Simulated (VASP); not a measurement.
# BiO under changes of volume

One of the cells (20.338 Å³/atom); the others are scaled copies at fixed shape and fractional positions:

```
Bi O
1.0
     1.96865    1.13660    3.02970
    -1.96865    1.13660    3.02970
     0.00000   -2.27320    3.02970
Bi O
1 1
Direct
  0.00640 0.00640 0.00640
  0.26860 0.26860 0.26860
```

The cell comes from a database or a generator and needn't be the stable form of this composition.

- Program: VASP 6.6.1
- Functional: LDA
- Potentials or basis: VASP PAW LDA potentials, release 64 (Bi_d, O)
- Cutoff: 520 eV
- k mesh: 8 × 8 × 8
- Occupations: fermi-dirac, width 0.05 eV
- Spin: no spin polarisation

| volume (Å³/atom) | energy over the lowest point (meV/atom) | pressure (GPa) | largest force (eV/Å) |
| --- | --- | --- | --- |
| 19.524 | 11.60 | 4.3 | 0.036 |
| 19.931 | 3.11 | 2.1 | 0.017 |
| 20.338 | 0.00 | 0.1 | 0.001 |
| 20.744 | 1.72 | -1.7 | 0.017 |
| 21.151 | ? | ? | ? |

Q: What does the run at 21.151 Å³/atom give?

A: Energy over the lowest point 7.76 meV/atom; pressure -3.3 GPa; largest force 0.032 eV/Å.

Worked out: A Birch-Murnaghan fit of order 2 (a polynomial in V^(-2/3)) to the other rows has its minimum at 20.39 Å³/atom with B0 = V·E''(V) = 94 GPa at fixed shape and positions, which overstates the stiffness. It gives 7.84 meV/atom at 21.151 Å³/atom, against the run's 7.76, and -dE/dV = -3.2 GPa, against -3.3.

Energies are extrapolated to zero smearing.

Caveats: an odd number of electrons without spin polarisation forces a metal; a magnetic or distorted state may lie lower.

Timing: 5 timed runs behind this (LDA equation of state; inputs of 2 atoms) needed 18 to 21 s of wall time each (median 18 s), on one MPI rank of AMD EPYC 9R45 (Zen 5). Launch command: `mpirun -np 1 vasp_std > vasp.out`. The hosts were shared with other jobs, which can slow a run.
